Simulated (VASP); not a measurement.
# LuCd (Pm-3m) in VASP: notebook, part 2 of 2

VASP 6.6.1. The steps go on from the part before.

## (3) Single point, r2SCAN (volume scaled by 0.975)

Input file POSCAR:

```
LuCd
1.0
    3.6103920483      0.0000000000      0.0000000000
    0.0000000000      3.6103920483      0.0000000000
    0.0000000000      0.0000000000      3.6103920483
Lu Cd
1 1
Direct
    0.5000000000      0.5000000000      0.5000000000
    0.0000000000      0.0000000000      0.0000000000
```

Input file INCAR.step1:

```
SYSTEM = LuCd
ALGO = Normal
EDIFF = 1E-4
ENCUT = 520
GGA = PE
ISMEAR = -1
LASPH = .TRUE.
LCHARG = .FALSE.
LREAL = .FALSE.
LWAVE = .TRUE.
NBANDS = 26
NELM = 100
PREC = Accurate
SIGMA = 0.08
```

Input file INCAR.step2:

```
SYSTEM = LuCd
ALGO = Normal
EDIFF = 1E-6
ENCUT = 520
ISIF = 2
ISMEAR = -1
ISTART = 1
LASPH = .TRUE.
LCHARG = .FALSE.
LMIXTAU = .TRUE.
LREAL = .FALSE.
LWAVE = .FALSE.
METAGGA = R2SCAN
NBANDS = 26
NELM = 100
PREC = Accurate
SIGMA = 0.08
```

Input file KPOINTS:

```
k-points
0
G
  11 11 11
  0 0 0
```

Potentials or basis: VASP PAW PBE potentials, release 64 (Lu, Cd).

Run with:

```bash
$ cat potpaw_PBE.64/Lu/POTCAR potpaw_PBE.64/Cd/POTCAR > POTCAR
$ cp INCAR.step1 INCAR
$ mpirun -np 1 vasp_std > vasp.out
$ cp INCAR.step2 INCAR
$ mpirun -np 1 vasp_std > vasp.out
```

OUTCAR:

```text
SYSTEM = LuCd
   EDIFF = 1E-6
   ENCUT = 520
   ISIF = 2
   ISMEAR = -1
   ISTART = 1
   LASPH = .TRUE.
   LREAL = .FALSE.
   METAGGA = R2SCAN
   NELM = 100
   PREC = Accurate

 ion  position               nearest neighbor table
   1  0.500  0.500  0.500-   2 3.13   2 3.13   2 3.13   2 3.13   2 3.13   2 3.13   2 3.13   2 3.13

   2  0.000  0.000  0.000-   1 3.13   1 3.13   1 3.13   1 3.13   1 3.13   1 3.13   1 3.13   1 3.13

  LATTYP: Found a simple cubic cell.
 ALAT       =     3.6103920483

  Lattice vectors:

 A1 = (   3.6103920483,   0.0000000000,   0.0000000000)
 A2 = (   0.0000000000,   3.6103920483,   0.0000000000)
 A3 = (   0.0000000000,   0.0000000000,   3.6103920483)

Analysis of symmetry for initial positions (statically):
=====================================================================
 Subroutine PRICEL returns:
 Original cell was already a primitive cell.

 Routine SETGRP: Setting up the symmetry group for a
 simple cubic supercell.

 Subroutine GETGRP returns: Found 48 space group operations
 (whereof 48 operations were pure point group operations)
 out of a pool of 48 trial point group operations.

The static configuration has the point symmetry O_h .

Analysis of symmetry for dynamics (positions and initial velocities):
=====================================================================
 Subroutine PRICEL returns:
 Original cell was already a primitive cell.

 Routine SETGRP: Setting up the symmetry group for a
 simple cubic supercell.

 Subroutine GETGRP returns: Found 48 space group operations
 (whereof 48 operations were pure point group operations)
 out of a pool of 48 trial point group operations.

The dynamic configuration has the point symmetry O_h .

 Subroutine INISYM returns: Found 48 space group operations
 (whereof 48 operations are pure point group operations),
 and found     1 'primitive' translations

----------------------------------------------------------------------------------------

                                     Primitive cell

  volume of cell :      47.0612

  direct lattice vectors                    reciprocal lattice vectors
     3.610392048  0.000000000  0.000000000     0.276978230  0.000000000  0.000000000
     0.000000000  3.610392048  0.000000000     0.000000000  0.276978230  0.000000000
     0.000000000  0.000000000  3.610392048     0.000000000  0.000000000  0.276978230

  length of vectors
     3.610392048  3.610392048  3.610392048     0.276978230  0.276978230  0.276978230

  position of ions in fractional coordinates (direct lattice)
     0.500000000  0.500000000  0.500000000
     0.000000000  0.000000000  0.000000000

  ion indices of the primitive-cell ions
   primitive index   ion index
                 1           1
                 2           2

----------------------------------------------------------------------------------------

 KPOINTS: k-points

Automatic generation of k-mesh.
 Grid dimensions read from file:
 generate k-points for:   11   11   11

 Generating k-lattice:

  Cartesian coordinates                     Fractional coordinates (reciprocal lattice)
     0.025179839  0.000000000  0.000000000     0.090909091  0.000000000  0.000000000
     0.000000000  0.025179839  0.000000000     0.000000000  0.090909091  0.000000000
     0.000000000  0.000000000  0.025179839     0.000000000  0.000000000  0.090909091

  Length of vectors
     0.025179839  0.025179839  0.025179839

  Shift w.r.t. Gamma in fractional coordinates (k-lattice)
     0.000000000  0.000000000  0.000000000

 Subroutine IBZKPT returns following result:
 ===========================================

 Found     56 irreducible k-points:

 Following reciprocal coordinates:
            Coordinates               Weight
  0.000000  0.000000  0.000000      1.000000
  0.090909  0.000000  0.000000      6.000000
  0.181818  0.000000  0.000000      6.000000
  0.272727  0.000000  0.000000      6.000000
  0.363636  0.000000  0.000000      6.000000
  0.454545  0.000000  0.000000      6.000000
[... 16 lines left out ...]
  0.181818  0.090909  0.090909     24.000000
  0.272727  0.090909  0.090909     24.000000
 [... further k-points ...]
   k-points           NKPTS =     56   k-points in BZ     NKDIM =     56   number of bands    NBANDS=     26
   number of dos      NEDOS =    301   number of ions     NIONS =      2
   total plane-waves  NPLWV =  21952
   dimension x,y,z NGX =    28 NGY =   28 NGZ =   28
   dimension x,y,z NGXF=    56 NGYF=   56 NGZF=   56
   ions per type =               1   1
   NGX,Y,Z   is equivalent  to a cutoff of  12.89, 12.89, 12.89 a.u.
   NGXF,Y,Z  is equivalent  to a cutoff of  25.79, 25.79, 25.79 a.u.
 SYSTEM =  LuCd
   PREC   = accura    normal or accurate (medium, high low for compatibility)
   ISTART =      1    job   : 0-new  1-cont  2-samecut
   ICHARG =      0    charge: 1-file 2-atom 10-const
   ISPIN  =      1    spin polarized calculation?
   LNONCOLLINEAR =      F non collinear calculations
   LSORBIT =      F    spin-orbit coupling
   LASPH  =      T    aspherical Exc in radial PAW
   ENCUT  =  520.0 eV  38.22 Ry    6.18 a.u.   6.71  6.71  6.71*2*pi/ulx,y,z
   NELM   =    100;   NELMIN=  2; NELMDL=  0     # of ELM steps
   EDIFF  = 0.1E-05   stopping-criterion for ELM
   LREAL  =      F    real-space projection
   EDIFFG = 0.1E-04   stopping-criterion for IOM
   NSW    =      0    number of steps for IOM
   IBRION =     -1    ionic relax: 0-MD 1-quasi-New 2-CG
   NFREE  =      0    steps in history (QN), initial steepest desc. (CG)
   ISIF   =      2    stress and relaxation
   ISYM   =      2    0-nonsym 1-usesym 2-fastsym
   POTIM  = 0.5000    time-step for ionic-motion
   TEBEG  =    0.0;   TEEND  =   0.0 temperature during run
   PSTRESS=    0.0 pullay stress
   NELECT =      37.0000    total number of electrons
   NUPDOWN=      -1.0000    fix difference up-down
   EMIN   =  10.00;   EMAX   =-10.00  energy-range for DOS
   EFERMI =   0.00;   METHOD = LEGACY
   ISMEAR =    -1;   SIGMA  =   0.08  broadening in eV -4-tet -1-fermi 0-gaus
   EFERMI_NEDOS =   21; number of points for ismear=-14 and -15
   IALGO  =     38    algorithm
   IMIX   =      4    mixing-type and parameters
     AMIX     =   0.40;   BMIX     =  1.00
     AMIX_MAG =   1.60;   BMIX_MAG =  1.00
  volume/ion in A,a.u.               =      23.53       158.79
  Fermi-wavevector in a.u.,A,eV,Ry     =   1.510965  2.855310 31.062304  2.283015
  Thomas-Fermi vector in A             =   2.621085
   LORBIT       =      0    0 simple, 1 ext, 2 COOP (PROOUT), +10 PAW based schemes
   METAGGA = R2SCAN    functional components
   LHFCALC =     F    Hartree Fock is set to
   AEXX    =    0.0000 exact exchange contribution
   IVDW    =     0    specifies the selected vdW correction
   LEPSILON=     F    determine dielectric tensor
   LRPA    =     F    only Hartree local field effects (RPA)
 non-spin polarized calculation
  energy-cutoff  :      520.00
  volume of cell :       47.06
 maximum number of plane-waves:      1309
 NGX is ok and might be reduce to    28
   NGX = 13   NGY = 13   NGZ = 13

 number of electron      37.0000004 magnetization

 Free energy of the ion-electron system (eV)
  ---------------------------------------------------
  ext. energy  EPLUGINS =         0.00000000
  ---------------------------------------------------
  free energy    TOTEN  =       -58.84525015 eV

  energy without entropy =      -58.82006502  energy(sigma->0) =      -58.83265758

 E-fermi :   2.9805     XC(G=0): -12.1853

 val. band max:        2.9681378372   @ k =   0.1818   0.1818   0.0909
 cond. band min:       3.0138862477   @ k =   0.1818   0.1818   0.0909
 fundamental gap:      0.0457484104
 Fermi energy:         2.9805398607

 k-point     1 :       0.0000    0.0000    0.0000
  band No.  band energies     occupation
      1     -55.4963      2.00000
      2     -25.4254      2.00000
      3     -25.4254      2.00000
      4     -25.4254      2.00000
      5      -6.4156      2.00000
      6      -6.4156      2.00000
[... 18 lines left out ...]
     25       7.8622      0.00000
     26      12.4680      0.00000

 k-point     2 :       0.0909    0.0000    0.0000
  band No.  band energies     occupation
      1     -55.4959      2.00000
      2     -25.4401      2.00000
      3     -25.4243      2.00000
      4     -25.4243      2.00000
      5      -6.4088      2.00000
      6      -6.3857      2.00000
[... 18 lines left out ...]
     25       8.8655      0.00000
[... 608 lines left out ...]
     25      10.0066      0.00000
     26      14.3517      0.00000

 k-point    24 :       0.2727    0.0909    0.0909
  band No.  band energies     occupation
      1     -55.4922      2.00000
      2     -25.5273      2.00000
      3     -25.4307      2.00000
      4     -25.4297      2.00000
      5      -6.3238      2.00000
      6      -6.1792      2.00000
[... 18 lines left out ...]
     25      11.1581      0.00000
     26      13.4779      0.00000

 [... further k-points ...]
[... 5 lines left out ...]
  --------------------------------------------------------------------------------------
  -------------------------------------------------------------------------------------
  Total        0.6966228      0.6966228      0.6966228     -0.0000000      0.0000000      0.0000000
  in kB       23.7162044     23.7162044     23.7162044     -0.0000000      0.0000000      0.0000000
  external PRESSURE =      23.7162044 kB  Pullay stress =       0.0000000 kB

 VOLUME and BASIS-vectors are now :
 -----------------------------------------------------------------------------
  energy-cutoff  :      520.00
  volume of cell :       47.06
      direct lattice vectors                 reciprocal lattice vectors
     3.610392048  0.000000000  0.000000000     0.276978230  0.000000000  0.000000000
     0.000000000  3.610392048  0.000000000     0.000000000  0.276978230  0.000000000
     0.000000000  0.000000000  3.610392048     0.000000000  0.000000000  0.276978230

 POSITION                                       TOTAL-FORCE (eV/Angst)
 -----------------------------------------------------------------------------------
      1.80520      1.80520      1.80520         0.000000      0.000000      0.000000
      0.00000      0.00000      0.00000         0.000000      0.000000      0.000000
 -----------------------------------------------------------------------------------
    total drift:                                0.000000      0.000000      0.000000

  FREE ENERGIE OF THE ION-ELECTRON SYSTEM (eV)
  ---------------------------------------------------
  free  energy   TOTEN  =       -58.8452501520 eV

  energy  without entropy=      -58.8200650177  energy(sigma->0) =      -58.83265758
```

OUTCAR.step1:

```text
SYSTEM = LuCd
   EDIFF = 1E-4
   ENCUT = 520
   GGA = PE
   ISMEAR = -1
   LASPH = .TRUE.
   LREAL = .FALSE.
[... 918 lines left out ...]
      1.80520      1.80520      1.80520         0.000000      0.000000      0.000000
      0.00000      0.00000      0.00000         0.000000      0.000000      0.000000
 -----------------------------------------------------------------------------------
    total drift:                                0.000000      0.000000      0.000000

  FREE ENERGIE OF THE ION-ELECTRON SYSTEM (eV)
  ---------------------------------------------------
  free  energy   TOTEN  =        -5.8228307077 eV

  energy  without entropy=       -5.7920964591  energy(sigma->0) =       -5.80746358
```

OSZICAR.step1:

```text
N       E                     dE             d eps       ncg     rms          rms(c)
DAV:   1     0.214514586917E+03    0.21451E+03   -0.15976E+04  3924   0.455E+03
DAV:   2     0.132811239907E+02   -0.20123E+03   -0.19431E+03  3136   0.506E+02
DAV:   3    -0.520704501280E+01   -0.18488E+02   -0.18204E+02  3922   0.108E+02
DAV:   4    -0.605336047123E+01   -0.84632E+00   -0.83587E+00  4154   0.164E+01
DAV:   5    -0.607184430519E+01   -0.18484E-01   -0.18467E-01  3766   0.245E+00    0.505E+00
DAV:   6    -0.585583589956E+01    0.21601E+00   -0.58453E-01  3638   0.850E+00    0.322E+00
DAV:   7    -0.582878055842E+01    0.27055E-01   -0.68874E-02  4040   0.246E+00    0.140E+00
DAV:   8    -0.582262178158E+01    0.61588E-02   -0.13638E-02  4094   0.103E+00    0.129E-01
DAV:   9    -0.582278024439E+01   -0.15846E-03   -0.75256E-04  4010   0.252E-01    0.731E-02
DAV:  10    -0.582283070767E+01   -0.50463E-04   -0.93383E-05  2184   0.101E-01
   1 F= -.58228307E+01 E0= -.58074636E+01  d E =-.307342E-01
```

Run time: 2.4 min. Hardware: 1 thread of Intel Xeon Platinum 8488C (Sapphire Rapids), shared host; peak memory 0.23 GiB.

Results:

- Free energy: -58.8453 eV
- Pressure: 2.4 GPa
- Band gap on the k mesh: none (metal or under the smearing width)

Caveat: the PAW data sets were made with another functional, which shifts forces and pressure a little.
